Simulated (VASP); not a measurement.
# RbLuSe2 (R-3m) in VASP: single point with PBEsol

Aim: the single point of RbLuSe2 with PBEsol.

All numbers are computed with VASP 6.6.1; they aren't measurements. Logs are shortened: lines on timing, memory, paths and dates and some standing lists are left out, and cuts for length are marked.

### 1 The cell of the first run

It takes space group R-3m (No. 166, trigonal). Conventional cell: a = 4.129 Å, b = 4.129 Å, c = 23.614 Å, α = 90.00°, β = 90.00°, γ = 120.00°. Rb (site symmetry -3m) has 6 Se at 3.38 Å and 6 Rb at 4.13 Å within 4.4 Å. Within 3.7 Å of Lu (site symmetry -3m) lie 6 Se at 2.84 Å. Within 3.7 Å of Se (site symmetry 3m) lie 3 Lu at 2.84 Å and 3 Rb at 3.38 Å.

### 2 Single point, PBEsol

Contents of INCAR:

```
PREC     = Accurate       # precision mode
ENCUT    = 520            # plane-wave cutoff, eV
EDIFF    = 1E-6           # SCF threshold, eV
ISMEAR   = 0              # smearing method
SIGMA    = 0.01           # smearing width, eV
LREAL    = False          # projectors in reciprocal space
LASPH    = True           # aspherical terms in the spheres
NELM     = 80             # most SCF steps
ALGO     = Normal         # electronic algorithm
ISIF     = 2              # what is computed and relaxed
LWAVE    = False          # write WAVECAR
LCHARG   = False          # write CHGCAR
GGA      = PS             # functional
NBANDS   = 31             # bands
```

Contents of KPOINTS:

```
Automatic mesh
0
Gamma
  6 6 6
```

Contents of POSCAR:

```
RbLuSe2
1.0
    2.0647000000      1.1920551000      7.8713333300
   -2.0647000000      1.1920551000      7.8713333300
    0.0000000000     -2.3841102000      7.8713333300
Rb Lu Se
1 1 2
Direct
    0.0000000000      0.0000000000      0.0000000000
    0.5000000000      0.5000000000      0.5000000000
    0.2317900000      0.2317900000      0.2317900000
    0.7682100000      0.7682100000      0.7682100000
```

Potentials or basis: VASP PAW PBE potentials, release 64 (Rb_sv, Lu, Se).

Run with:

```
cat potpaw_PBE.64/Rb_sv/POTCAR potpaw_PBE.64/Lu/POTCAR potpaw_PBE.64/Se/POTCAR > POTCAR
mpirun -np 1 vasp_std > vasp.out
```

OUTCAR:

```text
PREC = Accurate
   ENCUT = 520
   EDIFF = 1E-6
   ISMEAR = 0
   LREAL = False
   LASPH = True
   NELM = 80
   ISIF = 2
   GGA = PS

 ion  position               nearest neighbor table
   1  0.000  0.000  0.000-   4 3.38   3 3.38   4 3.38   4 3.38   3 3.38   3 3.38   2 4.60   2 4.60
                             2 4.60   2 4.60   2 4.60   2 4.60
   2  0.500  0.500  0.500-   3 2.84   4 2.84   3 2.84   3 2.84   4 2.84   4 2.84   1 4.60   1 4.60
                             1 4.60   1 4.60   1 4.60   1 4.60
   3  0.232  0.232  0.232-   2 2.84   2 2.84   2 2.84   1 3.38   1 3.38   1 3.38
   4  0.768  0.768  0.768-   2 2.84   2 2.84   2 2.84   1 3.38   1 3.38   1 3.38

  LATTYP: Found a trigonal (rhomboedric) cell.
 ALAT       =     8.2244677544
 COS(alpha) =     0.8739542211

  Lattice vectors:

 A1 = (   2.0647000000,   1.1920551000,   7.8713333300)
 A2 = (  -2.0647000000,   1.1920551000,   7.8713333300)
 A3 = (   0.0000000000,  -2.3841102000,   7.8713333300)

Analysis of symmetry for initial positions (statically):
=====================================================================
 Subroutine PRICEL returns:
 Original cell was already a primitive cell.

 Routine SETGRP: Setting up the symmetry group for a
 trigonal (rhombohedral) supercell.

 Subroutine GETGRP returns: Found 12 space group operations
 (whereof 12 operations were pure point group operations)
 out of a pool of 12 trial point group operations.

The static configuration has the point symmetry D_3d.

Analysis of symmetry for dynamics (positions and initial velocities):
=====================================================================
 Subroutine PRICEL returns:
 Original cell was already a primitive cell.

 Routine SETGRP: Setting up the symmetry group for a
 trigonal (rhombohedral) supercell.

 Subroutine GETGRP returns: Found 12 space group operations
 (whereof 12 operations were pure point group operations)
 out of a pool of 12 trial point group operations.

The dynamic configuration has the point symmetry D_3d.

 Subroutine INISYM returns: Found 12 space group operations
 (whereof 12 operations are pure point group operations),
 and found     1 'primitive' translations

----------------------------------------------------------------------------------------

                                     Primitive cell

  volume of cell :     116.2393

  direct lattice vectors                    reciprocal lattice vectors
     2.064700000  1.192055100  7.871333330     0.242165932  0.139814566  0.042347760
    -2.064700000  1.192055100  7.871333330    -0.242165932  0.139814566  0.042347760
     0.000000000 -2.384110200  7.871333330     0.000000000 -0.279629132  0.042347760

  length of vectors
     8.224467754  8.224467754  8.224467754     0.282817581  0.282817581  0.282817582

  position of ions in fractional coordinates (direct lattice)
     0.000000000  0.000000000  0.000000000
     0.500000000  0.500000000  0.500000000
     0.231790000  0.231790000  0.231790000
     0.768210000  0.768210000  0.768210000

  ion indices of the primitive-cell ions
   primitive index   ion index
                 1           1
                 2           2
                 3           3
                 4           4

----------------------------------------------------------------------------------------

 KPOINTS: Automatic mesh

Automatic generation of k-mesh.
 Grid dimensions read from file:
 generate k-points for:    6    6    6

 Generating k-lattice:

  Cartesian coordinates                     Fractional coordinates (reciprocal lattice)
     0.040360989  0.023302428  0.007057960     0.166666667 -0.000000000 -0.000000000
    -0.040360989  0.023302428  0.007057960    -0.000000000  0.166666667 -0.000000000
     0.000000000 -0.046604855  0.007057960    -0.000000000 -0.000000000  0.166666667

  Length of vectors
     0.047136264  0.047136264  0.047136264

  Shift w.r.t. Gamma in fractional coordinates (k-lattice)
     0.000000000  0.000000000  0.000000000

 Subroutine IBZKPT returns following result:
 ===========================================

 Found     32 irreducible k-points:

 Following reciprocal coordinates:
            Coordinates               Weight
  0.000000  0.000000  0.000000      1.000000
  0.166667  0.000000 -0.000000      6.000000
  0.333333  0.000000 -0.000000      6.000000
  0.500000  0.000000 -0.000000      3.000000
  0.166667  0.166667 -0.000000      6.000000
  0.333333  0.166667 -0.000000     12.000000
[... 16 lines left out ...]
  0.500000  0.500000  0.166667      6.000000
 -0.333333  0.500000  0.166667     12.000000
 [... further k-points ...]
   k-points           NKPTS =     32   k-points in BZ     NKDIM =     32   number of bands    NBANDS=     31
   number of dos      NEDOS =    301   number of ions     NIONS =      4
   total plane-waves  NPLWV = 262144
   dimension x,y,z NGX =    64 NGY =   64 NGZ =   64
   dimension x,y,z NGXF=   128 NGYF=  128 NGZF=  128
   ions per type =               1   1   2
   NGX,Y,Z   is equivalent  to a cutoff of  12.94, 12.94, 12.94 a.u.
   NGXF,Y,Z  is equivalent  to a cutoff of  25.87, 25.87, 25.87 a.u.
 SYSTEM =  unknown system
   PREC   = accura    normal or accurate (medium, high low for compatibility)
   ISTART =      0    job   : 0-new  1-cont  2-samecut
   ICHARG =      2    charge: 1-file 2-atom 10-const
   ISPIN  =      1    spin polarized calculation?
   LNONCOLLINEAR =      F non collinear calculations
   LSORBIT =      F    spin-orbit coupling
   LASPH  =      T    aspherical Exc in radial PAW
   ENCUT  =  520.0 eV  38.22 Ry    6.18 a.u.  15.29 15.29 15.29*2*pi/ulx,y,z
   NELM   =     80;   NELMIN=  2; NELMDL= -5     # of ELM steps
   EDIFF  = 0.1E-05   stopping-criterion for ELM
   LREAL  =      F    real-space projection
   EDIFFG = 0.1E-04   stopping-criterion for IOM
   NSW    =      0    number of steps for IOM
   IBRION =     -1    ionic relax: 0-MD 1-quasi-New 2-CG
   NFREE  =      0    steps in history (QN), initial steepest desc. (CG)
   ISIF   =      2    stress and relaxation
   ISYM   =      2    0-nonsym 1-usesym 2-fastsym
   POTIM  = 0.5000    time-step for ionic-motion
   TEBEG  =    0.0;   TEEND  =   0.0 temperature during run
   PSTRESS=    0.0 pullay stress
   NELECT =      46.0000    total number of electrons
   NUPDOWN=      -1.0000    fix difference up-down
   EMIN   =  10.00;   EMAX   =-10.00  energy-range for DOS
   EFERMI =   0.00;   METHOD = LEGACY
   ISMEAR =     0;   SIGMA  =   0.01  broadening in eV -4-tet -1-fermi 0-gaus
   EFERMI_NEDOS =   21; number of points for ismear=-14 and -15
   IALGO  =     38    algorithm
   IMIX   =      4    mixing-type and parameters
     AMIX     =   0.40;   BMIX     =  1.00
     AMIX_MAG =   1.60;   BMIX_MAG =  1.00
  volume/ion in A,a.u.               =      29.06       196.11
  Fermi-wavevector in a.u.,A,eV,Ry     =   1.201923  2.271304 19.655220  1.444618
  Thomas-Fermi vector in A             =   2.337718
   LORBIT       =      0    0 simple, 1 ext, 2 COOP (PROOUT), +10 PAW based schemes
   GGA     = PS    functional components
   LHFCALC =     F    Hartree Fock is set to
   AEXX    =    0.0000 exact exchange contribution
   IVDW    =     0    specifies the selected vdW correction
   LEPSILON=     F    determine dielectric tensor
   LRPA    =     F    only Hartree local field effects (RPA)
 non-spin polarized calculation
 Gauss-broadening in eV      SIGMA  =   0.01
  energy-cutoff  :      520.00
  volume of cell :      116.24
 maximum number of plane-waves:      3179
 NGX is ok and might be reduce to    64
   NGX = 31   NGY = 31   NGZ = 31

 number of electron      45.9999998 magnetization

 Free energy of the ion-electron system (eV)
  ---------------------------------------------------
  ext. energy  EPLUGINS =         0.00000000
  ---------------------------------------------------
  free energy    TOTEN  =       -20.39846078 eV

  energy without entropy =      -20.39846078  energy(sigma->0) =      -20.39846078

 E-fermi :   1.5780     XC(G=0):  -9.2430

 val. band max:        1.5210881203   @ k =   0.0000   0.0000   0.0000
 cond. band min:       3.3243054198   @ k =   0.5000   0.5000  -0.0000
 fundamental gap:      1.8032172995
 Fermi energy:         1.5779542904

 k-point     1 :       0.0000    0.0000    0.0000
  band No.  band energies     occupation
      1     -54.0561      2.00000
      2     -24.7548      2.00000
      3     -24.7433      2.00000
      4     -24.6808      2.00000
      5     -24.6808      2.00000
      6     -10.6161      2.00000
[... 23 lines left out ...]
     30       6.6509      0.00000
     31       7.3836      0.00000

 k-point     2 :       0.1667    0.0000   -0.0000
  band No.  band energies     occupation
      1     -54.0557      2.00000
      2     -24.7506      2.00000
      3     -24.7331      2.00000
      4     -24.7007      2.00000
      5     -24.6852      2.00000
      6     -10.4861      2.00000
[... 23 lines left out ...]
     30       7.0536      0.00000
     31       8.1109      0.00000

 k-point     3 :       0.3333    0.0000   -0.0000
  band No.  band energies     occupation
      1     -54.0549      2.00000
      2     -24.7444      2.00000
      3     -24.7397      2.00000
      4     -24.7110      2.00000
      5     -24.6940      2.00000
      6     -10.2357      2.00000
[... 23 lines left out ...]
     30       7.4049      0.00000
     31       7.8048      0.00000

 k-point     4 :       0.5000    0.0000   -0.0000
  band No.  band energies     occupation
      1     -54.0545      2.00000
      2     -24.7620      2.00000
      3     -24.7371      2.00000
      4     -24.7010      2.00000
      5     -24.6984      2.00000
      6     -10.2019      2.00000
[... 23 lines left out ...]
     30       7.8105      0.00000
     31       7.9297      0.00000

 k-point     5 :       0.1667    0.1667   -0.0000
  band No.  band energies     occupation
      1     -54.0557      2.00000
      2     -24.7513      2.00000
      3     -24.7324      2.00000
      4     -24.7008      2.00000
      5     -24.6852      2.00000
      6     -10.5171      2.00000
[... 23 lines left out ...]
     30       7.0499      0.00000
     31       8.0788      0.00000
[... 542 lines left out ...]
     30       7.8274      0.00000
     31       8.0110      0.00000

 k-point    22 :      -0.1667    0.3333    0.1667
  band No.  band energies     occupation
      1     -54.0545      2.00000
      2     -24.7511      2.00000
      3     -24.7368      2.00000
      4     -24.7091      2.00000
      5     -24.7015      2.00000
      6     -10.1240      2.00000
[... 23 lines left out ...]
     30       7.5542      0.00000
     31       7.7688      0.00000

 k-point    23 :       0.5000    0.5000    0.1667
  band No.  band energies     occupation
      1     -54.0549      2.00000
      2     -24.7452      2.00000
      3     -24.7389      2.00000
      4     -24.7110      2.00000
      5     -24.6940      2.00000
      6     -10.2559      2.00000
[... 23 lines left out ...]
     30       7.3614      0.00000
     31       7.4830      0.00000

 k-point    24 :      -0.3333    0.5000    0.1667
  band No.  band energies     occupation
      1     -54.0545      2.00000
      2     -24.7508      2.00000
      3     -24.7372      2.00000
      4     -24.7094      2.00000
      5     -24.7011      2.00000
      6     -10.0635      2.00000
[... 23 lines left out ...]
     30       7.6888      0.00000
     31       7.7660      0.00000

 [... further k-points ...]

------------------------ aborting loop because EDIFF is reached ----------------------------------------

  FORCE on cell =-STRESS in cart. coord.  units (eV):
  Direction    XX          YY          ZZ          XY          YZ          ZX
  --------------------------------------------------------------------------------------
  -------------------------------------------------------------------------------------
  Total       -0.6877751     -0.6877751     -0.5582700      0.0000000      0.0000000      0.0000000
  in kB       -9.4799093     -9.4799093     -7.6948826      0.0000000      0.0000000      0.0000000
  external PRESSURE =      -8.8849004 kB  Pullay stress =       0.0000000 kB

 VOLUME and BASIS-vectors are now :
 -----------------------------------------------------------------------------
  energy-cutoff  :      520.00
  volume of cell :      116.24
      direct lattice vectors                 reciprocal lattice vectors
     2.064700000  1.192055100  7.871333330     0.242165932  0.139814566  0.042347760
    -2.064700000  1.192055100  7.871333330    -0.242165932  0.139814566  0.042347760
     0.000000000 -2.384110200  7.871333330     0.000000000 -0.279629132  0.042347760

 POSITION                                       TOTAL-FORCE (eV/Angst)
 -----------------------------------------------------------------------------------
      0.00000      0.00000      0.00000         0.000000     -0.000000      0.000000
      0.00000      0.00000     11.80700        -0.000000     -0.000000      0.000000
      0.00000      0.00000      5.47349        -0.000000      0.000000     -0.144852
      0.00000      0.00000     18.14051        -0.000000     -0.000000      0.144852
 -----------------------------------------------------------------------------------
    total drift:                               -0.000000      0.000000     -0.000000

  FREE ENERGIE OF THE ION-ELECTRON SYSTEM (eV)
  ---------------------------------------------------
  free  energy   TOTEN  =       -20.3984607836 eV

  energy  without entropy=      -20.3984607836  energy(sigma->0) =      -20.39846078
```

Wall time 11 min (1 thread of AMD EPYC 7R43 (Zen 3), shared host); peak memory 0.58 GiB.

Results:

```yaml
Free_energy: -20.3985 eV
Pressure: -0.9 GPa
Largest_force: 0.145 eV/Å
Band_gap_on_the_k_mesh: 1.80 eV (least direct gap 2.53 eV)
```

Forces on the atoms (eV/Å):
```
Rb   0.000  0.000  0.000
Lu   0.000  0.000  0.000
Se   0.000  0.000 -0.145
Se   0.000  0.000  0.145
```

Stress tensor (GPa, compression positive):
```
-0.95  0.00  0.00
 0.00 -0.95  0.00
 0.00  0.00 -0.77
```

Levels at points of the mesh, in eV from the valence-band top:
| k point | band 20 | band 21 | band 22 | band 23 | band 24 | band 25 | band 26 | band 27 |
| --- | --- | --- | --- | --- | --- | --- | --- | --- |
| (0.00, 0.00, 0.00) | -1.67 | -0.35 | 0.00 | 0.00 | 2.53 | 2.99 | 3.16 | 3.16 |
| (0.50, 0.00, 0.00) | -1.49 | -1.47 | -1.43 | -1.04 | 2.22 | 3.86 | 4.46 | 4.85 |
| (0.50, 0.50, 0.00) | -1.77 | -1.56 | -0.98 | -0.92 | 1.80 | 3.90 | 4.81 | 4.84 |
| (0.50, 0.50, 0.50) | -1.62 | -1.31 | -0.12 | -0.12 | 3.00 | 3.22 | 3.22 | 3.81 |

Caveat: the PAW data sets were made with another functional, which shifts forces and pressure a little; spin-orbit coupling is left out, which moves the levels of the heavy elements.
